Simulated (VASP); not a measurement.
# CdPt (P4/mmm) in VASP: single point with PBEsol

Aim: the single point of CdPt with PBEsol.

All numbers are computed with VASP 6.6.1; they aren't measurements. Logs are shortened: lines on timing, memory, paths and dates and some standing lists are left out, and cuts for length are marked.

### Step 1. The cell of the first run

The structure is tetragonal, space group P4/mmm (No. 123). The conventional cell has a = 2.985 Å, b = 2.985 Å, c = 3.846 Å, α = 90.00°, β = 90.00°, γ = 90.00°. Cd (site symmetry 4/mmm) has 8 Pt at 2.86 Å and 6 Cd at 2.99 to 3.85 Å within 3.9 Å. Within 3.9 Å of Pt (site symmetry 4/mmm) lie 8 Cd at 2.86 Å and 6 Pt at 2.99 to 3.85 Å.

### Step 2. Single point, PBEsol

Contents of INCAR:

```
ALGO = Normal ; EDIFF = 1E-6
ENCUT = 500 ; GGA = PS
GGA_COMPAT = False ; ISIF = 2
ISMEAR = -1 ; LASPH = True
LCHARG = False ; LREAL = False
LWAVE = False ; NBANDS = 30
NELM = 120 ; PREC = Accurate
SIGMA = 0.05
```

Contents of KPOINTS:

```
k-points
0
Gamma
  3 6 4
```

Contents of POSCAR:

```
CdPt
1.0
    5.9709120000      0.0000000000      0.0000000000
    0.0000000000      2.9854560000      0.0000000000
    0.0000000000      0.0000000000      3.8460530000
Cd Pt
2 2
Direct
    0.0000000000      0.0000000000      0.0000000000
    0.5000000000      0.0000000000      0.0000000000
    0.2500000000      0.5000000000      0.5000000000
    0.7500000000      0.5000000000      0.5000000000
```

Potentials or basis: VASP PAW PBE potentials, release 64 (Cd, Pt).

The run is started by

```bash
$ cat potpaw_PBE.64/Cd/POTCAR potpaw_PBE.64/Pt/POTCAR > POTCAR
$ mpirun -np 1 vasp_std > vasp.out
```

OUTCAR:

```text
EDIFF = 1E-6
   ENCUT = 500
   GGA = PS
   ISIF = 2
   ISMEAR = -1
   LASPH = True
   LREAL = False
   NELM = 120
   PREC = Accurate

 ion  position               nearest neighbor table
   1  0.000  0.000  0.000-   3 2.86   4 2.86   3 2.86   4 2.86   3 2.86   4 2.86   3 2.86   4 2.86
                             2 2.99   2 2.99
   2  0.500  0.000  0.000-   3 2.86   4 2.86   3 2.86   4 2.86   3 2.86   4 2.86   3 2.86   4 2.86
                             1 2.99   1 2.99
   3  0.250  0.500  0.500-   1 2.86   2 2.86   1 2.86   2 2.86   1 2.86   2 2.86   1 2.86   2 2.86
                             4 2.99   4 2.99
   4  0.750  0.500  0.500-   1 2.86   2 2.86   1 2.86   2 2.86   1 2.86   2 2.86   1 2.86   2 2.86
                             3 2.99   3 2.99

  LATTYP: Found a simple orthorhombic cell.
 ALAT       =     2.9854560000
 B/A-ratio  =     1.2882631665
 C/A-ratio  =     2.0000000000

  Lattice vectors:

 A1 = (   0.0000000000,   2.9854560000,   0.0000000000)
 A2 = (   0.0000000000,   0.0000000000,   3.8460530000)
 A3 = (   5.9709120000,   0.0000000000,   0.0000000000)

Analysis of symmetry for initial positions (statically):
=====================================================================
 Subroutine PRICEL returns following result:

  LATTYP: Found a simple tetragonal cell.
 ALAT       =     2.9854560000
 C/A-ratio  =     1.2882631665

  Lattice vectors:

 A1 = (   2.9854560000,   0.0000000000,   0.0000000000)
 A2 = (   0.0000000000,   2.9854560000,   0.0000000000)
 A3 = (   0.0000000000,   0.0000000000,   3.8460530000)

   2 primitive cells build up your supercell.

 Routine SETGRP: Setting up the symmetry group for a
 simple orthorhombic supercell.

 Subroutine GETGRP returns: Found  8 space group operations
 (whereof  8 operations were pure point group operations)
 out of a pool of  8 trial point group operations.

The static configuration has the point symmetry D_2h.

Analysis of symmetry for dynamics (positions and initial velocities):
=====================================================================
 Subroutine PRICEL returns following result:

  LATTYP: Found a simple tetragonal cell.
 ALAT       =     2.9854560000
 C/A-ratio  =     1.2882631665

  Lattice vectors:

 A1 = (   2.9854560000,   0.0000000000,   0.0000000000)
 A2 = (   0.0000000000,   2.9854560000,   0.0000000000)
 A3 = (   0.0000000000,   0.0000000000,   3.8460530000)

   2 primitive cells build up your supercell.

 Routine SETGRP: Setting up the symmetry group for a
 simple orthorhombic supercell.

 Subroutine GETGRP returns: Found  8 space group operations
 (whereof  8 operations were pure point group operations)
 out of a pool of  8 trial point group operations.

The dynamic configuration has the point symmetry D_2h.

 Subroutine INISYM returns: Found  8 space group operations
 (whereof  8 operations are pure point group operations),
 and found     2 'primitive' translations

----------------------------------------------------------------------------------------

                                     Primitive cell

  volume of cell :      34.2797

  direct lattice vectors                    reciprocal lattice vectors
     2.985456000  0.000000000  0.000000000     0.334957206  0.000000000  0.000000000
     0.000000000  2.985456000  0.000000000     0.000000000  0.334957206  0.000000000
     0.000000000  0.000000000  3.846053000     0.000000000  0.000000000  0.260006817

  length of vectors
     2.985456000  2.985456000  3.846053000     0.334957206  0.334957206  0.260006817

  position of ions in fractional coordinates (direct lattice)
     0.000000000  0.000000000  0.000000000
     0.500000000  0.500000000  0.500000000

  ion indices of the primitive-cell ions
   primitive index   ion index
                 1           1
                 2           3

----------------------------------------------------------------------------------------

 KPOINTS: k-points

Automatic generation of k-mesh.
 Grid dimensions read from file:
 generate k-points for:    3    6    4

 Generating k-lattice:

  Cartesian coordinates                     Fractional coordinates (reciprocal lattice)
     0.055826201  0.000000000  0.000000000     0.333333333  0.000000000  0.000000000
     0.000000000  0.055826201  0.000000000     0.000000000  0.166666667  0.000000000
     0.000000000  0.000000000  0.065001704     0.000000000  0.000000000  0.250000000

  Length of vectors
     0.055826201  0.055826201  0.065001704

  Shift w.r.t. Gamma in fractional coordinates (k-lattice)
     0.000000000  0.000000000  0.000000000

 Subroutine IBZKPT returns following result:
 ===========================================

 Found     24 irreducible k-points:

 Following reciprocal coordinates:
            Coordinates               Weight
  0.000000  0.000000  0.000000      1.000000
  0.333333  0.000000  0.000000      2.000000
  0.000000  0.166667  0.000000      2.000000
  0.333333  0.166667  0.000000      4.000000
  0.000000  0.333333  0.000000      2.000000
  0.333333  0.333333  0.000000      4.000000
[... 16 lines left out ...]
  0.000000  0.500000  0.500000      1.000000
  0.333333  0.500000  0.500000      2.000000
   k-points           NKPTS =     24   k-points in BZ     NKDIM =     24   number of bands    NBANDS=     30
   number of dos      NEDOS =    301   number of ions     NIONS =      4
   total plane-waves  NPLWV =  32256
   dimension x,y,z NGX =    48 NGY =   24 NGZ =   28
   dimension x,y,z NGXF=    96 NGYF=   48 NGZF=   56
   ions per type =               2   2
   NGX,Y,Z   is equivalent  to a cutoff of  13.36, 13.36, 12.10 a.u.
   NGXF,Y,Z  is equivalent  to a cutoff of  26.73, 26.73, 24.21 a.u.
 SYSTEM =  unknown system
   PREC   = accura    normal or accurate (medium, high low for compatibility)
   ISTART =      0    job   : 0-new  1-cont  2-samecut
   ICHARG =      2    charge: 1-file 2-atom 10-const
   ISPIN  =      1    spin polarized calculation?
   LNONCOLLINEAR =      F non collinear calculations
   LSORBIT =      F    spin-orbit coupling
   LASPH  =      T    aspherical Exc in radial PAW
   ENCUT  =  500.0 eV  36.75 Ry    6.06 a.u.  10.89  5.44  7.01*2*pi/ulx,y,z
   NELM   =    120;   NELMIN=  2; NELMDL= -5     # of ELM steps
   EDIFF  = 0.1E-05   stopping-criterion for ELM
   LREAL  =      F    real-space projection
   EDIFFG = 0.1E-04   stopping-criterion for IOM
   NSW    =      0    number of steps for IOM
   IBRION =     -1    ionic relax: 0-MD 1-quasi-New 2-CG
   NFREE  =      0    steps in history (QN), initial steepest desc. (CG)
   ISIF   =      2    stress and relaxation
   ISYM   =      2    0-nonsym 1-usesym 2-fastsym
   POTIM  = 0.5000    time-step for ionic-motion
   TEBEG  =    0.0;   TEEND  =   0.0 temperature during run
   PSTRESS=    0.0 pullay stress
   NELECT =      44.0000    total number of electrons
   NUPDOWN=      -1.0000    fix difference up-down
   EMIN   =  10.00;   EMAX   =-10.00  energy-range for DOS
   EFERMI =   0.00;   METHOD = LEGACY
   ISMEAR =    -1;   SIGMA  =   0.05  broadening in eV -4-tet -1-fermi 0-gaus
   EFERMI_NEDOS =   21; number of points for ismear=-14 and -15
   IALGO  =     38    algorithm
   IMIX   =      4    mixing-type and parameters
     AMIX     =   0.40;   BMIX     =  1.00
     AMIX_MAG =   1.60;   BMIX_MAG =  1.00
  volume/ion in A,a.u.               =      17.14       115.67
  Fermi-wavevector in a.u.,A,eV,Ry     =   1.412115  2.668511 27.130968  1.994070
  Thomas-Fermi vector in A             =   2.533897
   LORBIT       =      0    0 simple, 1 ext, 2 COOP (PROOUT), +10 PAW based schemes
   GGA     = PS    functional components
   LHFCALC =     F    Hartree Fock is set to
   AEXX    =    0.0000 exact exchange contribution
   IVDW    =     0    specifies the selected vdW correction
   LEPSILON=     F    determine dielectric tensor
   LRPA    =     F    only Hartree local field effects (RPA)
 non-spin polarized calculation
  energy-cutoff  :      500.00
  volume of cell :       68.56
 maximum number of plane-waves:      1770
 NGX is ok and might be reduce to    48
   NGX = 21   NGY = 11   NGZ = 15

 number of electron      44.0000015 magnetization

 Free energy of the ion-electron system (eV)
  ---------------------------------------------------
  ext. energy  EPLUGINS =         0.00000000
  ---------------------------------------------------
  free energy    TOTEN  =       -17.60579867 eV

  energy without entropy =      -17.59810335  energy(sigma->0) =      -17.60195101

 E-fermi :   6.3240     XC(G=0): -12.6630

 val. band max:        6.3021308042   @ k =   0.0000   0.5000   0.5000
 cond. band min:       6.3522916318   @ k =   0.0000   0.5000   0.0000
 fundamental gap:      0.0501608276
 Fermi energy:         6.3239934506

 k-point     1 :       0.0000    0.0000    0.0000
  band No.  band energies     occupation
      1      -3.1676      2.00000
      2      -3.0086      2.00000
      3      -2.7675      2.00000
      4      -2.6036      2.00000
      5      -2.3744      2.00000
      6      -1.9806      2.00000
[... 22 lines left out ...]
     29      15.2419      0.00000
     30      16.2850      0.00000

 k-point     2 :       0.3333    0.0000    0.0000
  band No.  band energies     occupation
      1      -2.8988      2.00000
      2      -2.6964      2.00000
      3      -2.5846      2.00000
      4      -2.5486      2.00000
      5      -2.2591      2.00000
      6      -2.1470      2.00000
[... 22 lines left out ...]
     29      15.8735      0.00000
     30      18.3909      0.00000

 k-point     3 :       0.0000    0.1667    0.0000
  band No.  band energies     occupation
      1      -2.8988      2.00000
      2      -2.5846      2.00000
      3      -2.5486      2.00000
      4      -2.4430      2.00000
      5      -2.3694      2.00000
      6      -2.3274      2.00000
[... 682 lines left out ...]
     29      12.2922      0.00000
     30      12.4460      0.00000

 k-point    24 :       0.3333    0.5000    0.5000
  band No.  band energies     occupation
      1      -2.8276      2.00000
      2      -2.6279      2.00000
      3      -2.5454      2.00000
      4      -2.3562      2.00000
      5      -2.2966      2.00000
      6      -2.2892      2.00000
[... 22 lines left out ...]
     29      14.2551      0.00000
     30      15.7759      0.00000

------------------------ aborting loop because EDIFF is reached ----------------------------------------

  FORCE on cell =-STRESS in cart. coord.  units (eV):
  Direction    XX          YY          ZZ          XY          YZ          ZX
  --------------------------------------------------------------------------------------
  -------------------------------------------------------------------------------------
  Total       -1.8941897     -1.8941963     -1.4163834      0.0000000     -0.0000000      0.0000000
  in kB      -44.2657120    -44.2658642    -33.0997555      0.0000000     -0.0000000      0.0000000
  external PRESSURE =     -40.5437772 kB  Pullay stress =       0.0000000 kB

 VOLUME and BASIS-vectors are now :
 -----------------------------------------------------------------------------
  energy-cutoff  :      500.00
  volume of cell :       68.56
      direct lattice vectors                 reciprocal lattice vectors
     5.970912000  0.000000000  0.000000000     0.167478603  0.000000000  0.000000000
     0.000000000  2.985456000  0.000000000     0.000000000  0.334957206  0.000000000
     0.000000000  0.000000000  3.846053000     0.000000000  0.000000000  0.260006817

 POSITION                                       TOTAL-FORCE (eV/Angst)
 -----------------------------------------------------------------------------------
      0.00000      0.00000      0.00000         0.000000     -0.000000     -0.000000
      2.98546      0.00000      0.00000         0.000000      0.000000      0.000000
      1.49273      1.49273      1.92303        -0.000000     -0.000000     -0.000000
      4.47818      1.49273      1.92303        -0.000000     -0.000000     -0.000000
 -----------------------------------------------------------------------------------
    total drift:                                0.000000      0.000000      0.000000

  FREE ENERGIE OF THE ION-ELECTRON SYSTEM (eV)
  ---------------------------------------------------
  free  energy   TOTEN  =       -17.6057986744 eV

  energy  without entropy=      -17.5981033531  energy(sigma->0) =      -17.60195101
```

Run time: 15 s. Hardware: 1 thread of Intel Xeon 6975P-C (Granite Rapids), shared host; peak memory 0.2 GiB.

Results:

* Free energy: -17.6058 eV
* Pressure: -4.1 GPa
* Band gap on the k mesh: zero (bands 22 and 23 overlap by 2.76 eV)

Caveat: the k points lie up to 0.41 Å⁻¹ apart, too coarse for converged energies and pressures of a metal; the PAW data sets were made with another functional, which shifts forces and pressure a little; spin-orbit coupling is left out, which moves the levels of the heavy elements.
